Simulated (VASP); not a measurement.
# Lattice vibrations of MnS

Wanted: whether MnS is dynamically stable, and its vibrational spectrum. The start is a computed cell from the Materials Project.

Method: PBEsol, spin-polarised from a ferromagnetic start (one magnetic atom a cell); plane waves and PAW (Mn, S), in the first sound run; inputs show where later runs differ, in VASP 6.6.1.

Report form: the programs' logs are mostly left out.

## (1) Set-up

It takes space group R-3m (No. 166, trigonal). Conventional cell: a = 3.660 Å, b = 3.660 Å, c = 8.913 Å, α = 90.00°, β = 90.00°, γ = 120.00°. Nearest to Mn lie 6 S at 2.58 Å. Nearest to S lie 6 Mn at 2.58 Å. Farther neighbours and most contacts between anions are not listed.

As a file:

```cif
data_structure
_symmetry_space_group_name_H-M 'P 1'
_symmetry_Int_Tables_number 1
_cell_length_a 3.6458
_cell_length_b 3.6458
_cell_length_c 3.6458
_cell_angle_alpha 60.258
_cell_angle_beta 60.258
_cell_angle_gamma 60.258
_cell_volume 34.47
loop_
_atom_site_label
_atom_site_type_symbol
_atom_site_fract_x
_atom_site_fract_y
_atom_site_fract_z
_atom_site_occupancy
Mn1 Mn 0.00000 0.00000 0.00000 1
S2 S 0.50000 0.50000 0.50000 1
```

## (2) Relax the host

The later steps need the crystal at this functional's own lattice; a raised cutoff keeps the stress reliable while the cell changes.

Input file INCAR:

```
SYSTEM = MnS
PREC = Accurate
ENCUT = 360
EDIFF = 1E-06
NELM = 120
ISMEAR = 0
SIGMA = 0.05
LREAL = .FALSE.
ALGO = Normal
GGA = PS
NBANDS = 16
ISPIN = 2
MAGMOM = 4 0
LASPH = .TRUE.
LMAXMIX = 4
LORBIT = 11
LWAVE = .FALSE.
LCHARG = .FALSE.
KPAR = 4
IBRION = 2
NSW = 40
ISIF = 3
EDIFFG = -0.02
POTIM = 0.4
```

Input file POSCAR:

```
MnS
1.0
    1.8299960138      1.0565486912      2.9709202777
   -1.8299960138      1.0565486912      2.9709202777
    0.0000000000     -2.1130973823      2.9709202777
Mn S
1 1
Direct
    0.0000000000      0.0000000000      0.0000000000
    0.5000000000      0.5000000000      0.5000000000
```

Input file KPOINTS:

```
Automatic mesh
0
Gamma
6 6 6
0 0 0
```

Potentials, in the order of the species: Mn and S (PBE family, release 64).

On the command line:

```
mpirun -np 4 vasp_std
```

Run time: 15 s. Hardware: 4 MPI ranks of Intel Xeon 6975P-C (Granite Rapids), shared host; peak memory 0.59 GiB.

The cell holds one magnetic atom, so no antiferromagnetic order fits into it. The k-mesh is coarse for a metal. The PAW data sets were made with PBE, which is usual practice but a small mismatch for other functionals. After so large a change of volume the plane waves of the start cell no longer fit, so the final stress carries a basis-set error. The data set Mn keeps the semicore shell frozen, which is cheaper and a little less accurate. The run keeps the 12 symmetry operations of its start, so it cannot find a distortion of lower symmetry.

Step by step:

| step | energy less that of the first step (eV) | largest force (eV/Å) | pressure (GPa) | volume (Å³) |
| --- | --- | --- | --- | --- |
| 1 | 0.0000 | 0.0000 | -6.62 | 34.47 |
| 2 | -0.0833 | 0.0000 | -1.21 | 31.70 |
| 3 | -0.0847 | 0.0000 | -0.43 | 31.43 |
| 4 | -0.0836 | 0.0000 | 1.00 | 30.89 |
| 5 | -0.0849 | 0.0000 | 0.07 | 31.26 |
| 6 | -0.0849 | 0.0000 | -0.08 | 31.33 |

| conventional cell, symmetrised | before | after | change |
| --- | --- | --- | --- |
| a (Å) | 3.660 | 3.543 | -3.2 % |
| b (Å) | 3.660 | 3.543 | -3.2 % |
| c (Å) | 8.913 | 8.646 | -3.0 % |
| volume (Å³/atom) | 17.23 | 15.66 | -9.1 % |

The relaxed structure:

```
Mn S
1.0
     1.77140    1.02272    2.88197
    -1.77140    1.02272    2.88197
     0.00000   -2.04544    2.88197
Mn S
1 1
Direct
  0.00000 0.00000 0.00000
  0.50000 0.50000 0.50000
```

This step gave:

* electronic cycles: 54
* electrons: 13
* free energy (TOTEN): -14.98 eV
* energy at zero smearing: -14.98 eV
* Fermi energy: 6.609 eV
* pressure: -0.08336 GPa
* moment of the cell, from the last line of the log: 4.435 μB
* labelled metallic, from the levels on this mesh: yes

Spin moment in the PAW sphere by atom:

| atom | spin moment in the PAW sphere (μB) |
| --- | --- |
| Mn1 | 4.02 |
| S2 | 0.09 |

The run ended after 6 ionic steps, 0.085 eV below its first step, once forces and stress met EDIFFG = -0.02.

## (3) Relax the host again, on a new basis

The volume changed by more than 5 %, so the plane waves of the start no longer fit; a second relaxation removes that error.

Edit INCAR of step 2 so:

```diff
@@ -20,3 +20,3 @@
 IBRION = 2
-NSW = 40
+NSW = 30
 ISIF = 3
```

Input file POSCAR:

```
MnS
1.0
    1.7714013755      1.0227190610      2.8819653806
   -1.7714013755      1.0227190610      2.8819653806
    0.0000000000     -2.0454381219      2.8819653806
Mn S
1 1
Direct
    0.0000000000      0.0000000000      0.0000000000
    0.5000000000      0.5000000000      0.5000000000
```

Input file KPOINTS:

```
Automatic mesh
0
Gamma
7 7 7
0 0 0
```

On the command line:

```
mpirun -np 4 vasp_std
```

Run time: 18 s. Hardware: 4 MPI ranks; peak memory 0.61 GiB; 70 s of CPU time.

Step by step:

| step | energy less that of the first step (eV) | largest force (eV/Å) | pressure (GPa) | volume (Å³) |
| --- | --- | --- | --- | --- |
| 1 | 0.0000 | 0.0000 | -1.23 | 31.33 |
| 2 | -0.0034 | 0.0000 | -1.31 | 30.89 |
| 3 | -0.0053 | 0.0000 | 2.06 | 29.62 |
| 4 | -0.0077 | 0.0000 | -0.92 | 30.38 |
| 5 | -0.0083 | 0.0000 | 0.42 | 29.99 |
| 6 | -0.0085 | 0.0000 | 0.03 | 30.11 |

| cell as run | before | after | change |
| --- | --- | --- | --- |
| a (Å) | 3.534 | 3.491 | -1.2 % |
| b (Å) | 3.534 | 3.491 | -1.2 % |
| c (Å) | 3.534 | 3.491 | -1.2 % |
| α (°) | 60.16 | 60.03 | -0.2 % |
| β (°) | 60.16 | 60.03 | -0.2 % |
| γ (°) | 60.16 | 60.03 | -0.2 % |
| volume (Å³/atom) | 15.66 | 15.06 | -3.9 % |

The relaxed structure:

```xyz
2
Lattice="1.7465 1.0083 2.8497 -1.7465 1.0083 2.8497 0.0000 -2.0167 2.8497" Properties=species:S:1:pos:R:3 pbc="T T T"
Mn    0.0000    0.0000    0.0000
S     0.0000    0.0000    4.2746
```

Numbers from this step:

```yaml
electronic_cycles: 55
free_energy_toten: -14.97 eV
energy_at_zero_smearing: -14.97 eV
fermi_energy: 7.163 eV
pressure: 0.03464 GPa
moment_of_the_cell_from_the_last_line_of_the_log: 4.114 μB
```

Spin moment in the PAW sphere by atom:

| atom | spin moment in the PAW sphere (μB) |
| --- | --- |
| Mn1 | 3.78 |
| S2 | 0.06 |

The run ended after 6 ionic steps, 0.008 eV below its first step, once forces and stress met EDIFFG = -0.02.

## (4) Tight relaxation

Force constants are second derivatives, so residual forces and stress must first be far smaller than in an ordinary relaxation. Smearing, mesh and cutoff differ from the relaxation before, which can move the cell too.

Input file INCAR:

```
SYSTEM = MnS
PREC = Accurate
ENCUT = 350
EDIFF = 1E-08
NELM = 120
ISMEAR = 1
SIGMA = 0.2
LREAL = .FALSE.
ALGO = Fast
GGA = PS
NBANDS = 16
ISPIN = 2
MAGMOM = 4 0
LASPH = .TRUE.
LMAXMIX = 4
LORBIT = 11
LWAVE = .FALSE.
LCHARG = .FALSE.
KPAR = 4
IBRION = 1
NSW = 30
ISIF = 3
EDIFFG = -0.002
POTIM = 0.4
```

Input file POSCAR:

```
MnS
1.0
    1.7464767422      1.0083288173      2.8497446986
   -1.7464767422      1.0083288173      2.8497446986
    0.0000000000     -2.0166576345      2.8497446986
Mn S
1 1
Direct
    0.0000000000      0.0000000000      0.0000000000
    0.5000000000      0.5000000000      0.5000000000
```

Input file KPOINTS:

```
Automatic mesh
0
Gamma
12 12 12
0 0 0
```

On the command line:

```
mpirun -np 4 vasp_std
```

Wall time 37 s (4 MPI ranks); peak memory 0.78 GiB; 2.4 min of CPU time.

The steps of the relaxation:

| step | energy less that of the first step (eV) | largest force (eV/Å) | pressure (GPa) | volume (Å³) |
| --- | --- | --- | --- | --- |
| 1 | 0.0000 | 0.0000 | 0.90 | 30.11 |
| 2 | -0.0011 | 0.0000 | 0.29 | 30.41 |
| 3 | -0.0012 | 0.0000 | -0.05 | 30.55 |
| 4 | -0.0012 | 0.0000 | 0.00 | 30.53 |

| conventional cell, symmetrised | before | after | change |
| --- | --- | --- | --- |
| a (Å) | 4.938 | 4.961 | +0.5 % |
| b (Å) | 4.938 | 4.961 | +0.5 % |
| c (Å) | 4.938 | 4.961 | +0.5 % |
| volume (Å³/atom) | 15.06 | 15.27 | +1.4 % |

The relaxed structure:

```cif
data_structure
_symmetry_space_group_name_H-M 'P 1'
_symmetry_Int_Tables_number 1
_cell_length_a 3.5079
_cell_length_b 3.5079
_cell_length_c 3.5079
_cell_angle_alpha 60.013
_cell_angle_beta 60.013
_cell_angle_gamma 60.013
_cell_volume 30.53
loop_
_atom_site_label
_atom_site_type_symbol
_atom_site_fract_x
_atom_site_fract_y
_atom_site_fract_z
_atom_site_occupancy
Mn1 Mn 0.00000 0.00000 0.00000 1
S2 S 0.50000 0.50000 0.50000 1
```

Numbers from this step:

```yaml
electronic_cycles: 47
fermi_energy: 6.997 eV
pressure: -0.004487 GPa
moment_of_the_cell_from_the_last_line_of_the_log: 4.222 μB
```

Spin moment in the PAW sphere by atom:

| atom | spin moment in the PAW sphere (μB) |
| --- | --- |
| Mn1 | 3.86 |
| S2 | 0.07 |

The run ended after 4 ionic steps, 0.001 eV below its first step, once forces and stress met EDIFFG = -0.002.

## (5) Force constants in the supercell

This step: PBEsol, spin-polarised from a ferromagnetic start; plane waves and PAW (Mn, S) (VASP 6.6.1).

System of this step: MnS. The cell holds 54 atoms: 27 Mn and 27 S. Its edges and angles: a = 10.524 Å, b = 10.524 Å, c = 10.524 Å, α = 60.0°, β = 60.0°, γ = 60.0°. It derives from MnS.

Each independent atom is moved by 0.015 Å both ways; the forces give the force constants out to half the supercell.

Input file INCAR:

```
SYSTEM = MnS
PREC = Accurate
ENCUT = 350
EDIFF = 1E-07
NELM = 120
ISMEAR = 1
SIGMA = 0.2
LREAL = Auto
ALGO = Fast
GGA = PS
NBANDS = 279
ISPIN = 2
MAGMOM = 4 4 4 4 4 4 4 4 4 4 4 4 4 4 4 4 4 4 4 4 4 4 4 4 4 4 4 0 0 0 0 0 0 0 0 0 0 0 0 0 0 0 0 0 0 0 0 0 0 0 0 0 0 0
LASPH = .TRUE.
LMAXMIX = 4
LWAVE = .FALSE.
LCHARG = .FALSE.
KPAR = 4
IBRION = 6
NSW = 1
NFREE = 2
POTIM = 0.015
ISIF = 0
ADDGRID = .TRUE.
```

Input file POSCAR:

```
MnS
1.0
    5.2628190507      3.0384899958      8.5916439879
   -5.2628190507      3.0384899958      8.5916439879
    0.0000000000     -6.0769799910      8.5916439879
Mn S
27 27
Direct
    0.0000000000      0.0000000000      0.0000000000
    0.0000000000      0.0000000000      0.3333333333
    0.0000000000      0.0000000000      0.6666666667
    0.0000000000      0.3333333333      0.0000000000
    0.0000000000      0.3333333333      0.3333333333
    0.0000000000      0.3333333333      0.6666666667
    0.0000000000      0.6666666667      0.0000000000
    0.0000000000      0.6666666667      0.3333333333
    0.0000000000      0.6666666667      0.6666666667
    0.3333333333      0.0000000000      0.0000000000
    0.3333333333      0.0000000000      0.3333333333
    0.3333333333      0.0000000000      0.6666666667
    0.3333333333      0.3333333333      0.0000000000
    0.3333333333      0.3333333333      0.3333333333
    0.3333333333      0.3333333333      0.6666666667
    0.3333333333      0.6666666667      0.0000000000
    0.3333333333      0.6666666667      0.3333333333
    0.3333333333      0.6666666667      0.6666666667
    0.6666666667      0.0000000000      0.0000000000
    0.6666666667      0.0000000000      0.3333333333
    0.6666666667      0.0000000000      0.6666666667
    0.6666666667      0.3333333333      0.0000000000
    0.6666666667      0.3333333333      0.3333333333
    0.6666666667      0.3333333333      0.6666666667
    0.6666666667      0.6666666667      0.0000000000
    0.6666666667      0.6666666667      0.3333333333
    0.6666666667      0.6666666667      0.6666666667
    0.1666666667      0.1666666667      0.1666666667
    0.1666666667      0.1666666667      0.5000000000
    0.1666666667      0.1666666667      0.8333333333
    0.1666666667      0.5000000000      0.1666666667
    0.1666666667      0.5000000000      0.5000000000
    0.1666666667      0.5000000000      0.8333333333
    0.1666666667      0.8333333333      0.1666666667
    0.1666666667      0.8333333333      0.5000000000
    0.1666666667      0.8333333333      0.8333333333
    0.5000000000      0.1666666667      0.1666666667
    0.5000000000      0.1666666667      0.5000000000
    0.5000000000      0.1666666667      0.8333333333
    0.5000000000      0.5000000000      0.1666666667
    0.5000000000      0.5000000000      0.5000000000
    0.5000000000      0.5000000000      0.8333333333
    0.5000000000      0.8333333333      0.1666666667
    0.5000000000      0.8333333333      0.5000000000
    0.5000000000      0.8333333333      0.8333333333
    0.8333333333      0.1666666667      0.1666666667
    0.8333333333      0.1666666667      0.5000000000
    0.8333333333      0.1666666667      0.8333333333
    0.8333333333      0.5000000000      0.1666666667
    0.8333333333      0.5000000000      0.5000000000
    0.8333333333      0.5000000000      0.8333333333
    0.8333333333      0.8333333333      0.1666666667
    0.8333333333      0.8333333333      0.5000000000
    0.8333333333      0.8333333333      0.8333333333
```

Input file KPOINTS:

```
Automatic mesh
0
Gamma
4 4 4
0 0 0
```

On the command line:

```
mpirun -np 4 vasp_std
```

Run time: 2.7 h. Hardware: 4 MPI ranks; peak memory 24 GiB; 11 h of CPU time.

The magnetic state follows from one typed start and may not be the lowest. The last energy, forces, stress and levels in OUTCAR belong to the last displaced cell, not to the cell of POSCAR.

Numbers from this step:

| Quantity | Value |
| --- | --- |
| electrons | 351 |
| lowest frequency | -2.77e-6 cm⁻¹ |
| highest frequency | 310.7 cm⁻¹ |
| dynamically stable | yes |
| zero point energy | 34.72 meV/atom |
| heat capacity 300 | 23.15 J/K/mol of atoms |
| entropy 300 | 30.81 J/K/mol of atoms |

No long-range dipole term. Phonon branches along the path, in cm⁻¹:

| point | branch 1 | branch 2 | branch 3 | branch 4 | branch 5 | branch 6 |
| --- | --- | --- | --- | --- | --- | --- |
| Γ | 0 | 0 | 0 | 260 | 260 | 260 |
| 0.53 of the way | 94 | 94 | 129 | 230 | 230 | 261 |
| L | 149 | 152 | 180 | 186 | 187 | 258 |
| 0.53 of the way | 118 | 128 | 159 | 218 | 258 | 276 |
| B1 | 109 | 114 | 152 | 231 | 291 | 292 |
| jump to B | 109 | 114 | 152 | 231 | 291 | 292 |
| 0.47 of the way | 123 | 125 | 158 | 219 | 257 | 278 |
| Z | 152 | 152 | 176 | 190 | 190 | 261 |
| 0.47 of the way | 93 | 93 | 130 | 229 | 229 | 260 |
| Γ | 0 | 0 | 0 | 260 | 260 | 260 |
| 0.47 of the way | 75 | 118 | 138 | 212 | 247 | 265 |
| X | 114 | 116 | 130 | 253 | 270 | 298 |
| jump to Q | 114 | 116 | 130 | 253 | 270 | 298 |
| 0.47 of the way | 104 | 106 | 113 | 273 | 279 | 307 |
| F | 92 | 99 | 112 | 282 | 282 | 311 |
| 0.53 of the way | 99 | 110 | 113 | 274 | 278 | 307 |
| P1 | 114 | 114 | 132 | 254 | 270 | 298 |
| 0.47 of the way | 125 | 132 | 155 | 221 | 243 | 276 |
| Z | 152 | 152 | 176 | 190 | 190 | 261 |
| jump to L | 149 | 152 | 180 | 186 | 187 | 258 |
| 0.47 of the way | 129 | 135 | 157 | 214 | 235 | 271 |
| P | 114 | 114 | 132 | 254 | 270 | 298 |

The phonon density of states by frequency; read off at these points:

| frequency (cm⁻¹) | phonon density of states (states/cm⁻¹/cell) |
| --- | --- |
| 0.0 | 0 |
| 10.0 | 1.5e-4 |
| 20.0 | 4.7e-4 |
| 30.0 | 0.00122 |
| 40.0 | 0.00220 |
| 50.0 | 0.00329 |
| 60.0 | 0.00507 |
| 70.0 | 0.00743 |
| 80.0 | 0.0103 |
| 90.0 | 0.0180 |
| 100.0 | 0.0307 |
| 110.0 | 0.0452 |
| 113.8 | 0.0537 |
| 120.0 | 0.0424 |
| 130.0 | 0.0343 |
| 140.0 | 0.0340 |
| 148.5 | 0.0382 |
| 150.0 | 0.0382 |
| 160.0 | 0.0211 |
| 170.0 | 0.00428 |
| 180.0 | 1.9e-4 |
| 190.0 | 0.00315 |
| 200.0 | 0.0113 |
| 210.0 | 0.0166 |
| 220.0 | 0.0228 |
| 230.0 | 0.0246 |
| 240.0 | 0.0241 |
| 250.0 | 0.0296 |
| 260.0 | 0.0515 |
| 263.3 | 0.0616 |
| 270.0 | 0.0497 |
| 280.0 | 0.0395 |
| 290.0 | 0.0169 |
| 300.0 | 0.00805 |
| 310.0 | 0.00176 |
| 320.0 | 0 |

Heat capacity at constant volume against temperature:

| temperature (K) | heat capacity at constant volume (J/K/mol of atoms) |
| --- | --- |
| 0 | 0 |
| 25 | 1.03 |
| 50 | 5.71 |
| 75 | 10.5 |
| 100 | 14.3 |
| 125 | 17.0 |
| 150 | 18.9 |
| 200 | 21.2 |
| 225 | 21.9 |
| 250 | 22.4 |
| 275 | 22.8 |
| 300 | 23.1 |
| 325 | 23.4 |
| 350 | 23.6 |
| 375 | 23.8 |
| 400 | 23.9 |
| 425 | 24.0 |
| 450 | 24.1 |
| 475 | 24.2 |
| 525 | 24.3 |
| 550 | 24.4 |
| 575 | 24.4 |
| 600 | 24.5 |
| 625 | 24.5 |
| 650 | 24.5 |
| 675 | 24.6 |
| 700 | 24.6 |
| 725 | 24.6 |
| 750 | 24.6 |
| 775 | 24.7 |
| 800 | 24.7 |
| 850 | 24.7 |
| 875 | 24.7 |
| 900 | 24.7 |
| 925 | 24.7 |
| 950 | 24.8 |
| 975 | 24.8 |
| 1000 | 24.8 |

Table of vibrational entropy by temperature:

| temperature (K) | vibrational entropy (J/K/mol of atoms) |
| --- | --- |
| 0 | 0 |
| 25 | 0.303 |
| 75 | 5.61 |
| 100 | 9.19 |
| 150 | 16.0 |
| 175 | 19.0 |
| 200 | 21.8 |
| 250 | 26.6 |
| 275 | 28.8 |
| 300 | 30.8 |
| 350 | 34.4 |
| 375 | 36.0 |
| 425 | 39.0 |
| 450 | 40.4 |
| 475 | 41.7 |
| 525 | 44.1 |
| 550 | 45.3 |
| 575 | 46.4 |
| 625 | 48.4 |
| 650 | 49.4 |
| 700 | 51.2 |
| 725 | 52.1 |
| 750 | 52.9 |
| 800 | 54.5 |
| 825 | 55.2 |
| 850 | 56.0 |
| 900 | 57.4 |
| 925 | 58.1 |
| 975 | 59.4 |
| 1000 | 60.0 |

## (6) Summary of results

| Property | Result |
| --- | --- |
| highest frequency | 311 cm⁻¹ |
| lowest frequency | -2.8e-6 cm⁻¹ |
| zero point energy | 34.7 meV/atom |
| heat capacity 300 | 23.2 J/K/mol of atoms |
| entropy 300 | 30.8 J/K/mol of atoms |

**Reading.** The spectrum reaches 311 cm⁻¹, and its lowest point lies at 0 cm⁻¹. No mode is imaginary, so the structure is a local minimum as far as this supercell can tell. Frequencies between the wave vectors that fit the supercell are interpolated.

[Lines on the potential files, build, host, timing and source positions are cut from VASP's logs without a mark.]

[Logs are printed without paths, hosts, clocks, repeated set-up lines and the standing remarks that a program may print on its own settings, such as how far it seeks lower states.]

[Hosts, paths, dates, database ids (printed as entryN), source tags and the programs' standing remarks are cut or masked in the printed files.]

[Runs that stopped without an error message from VASP are left out.]
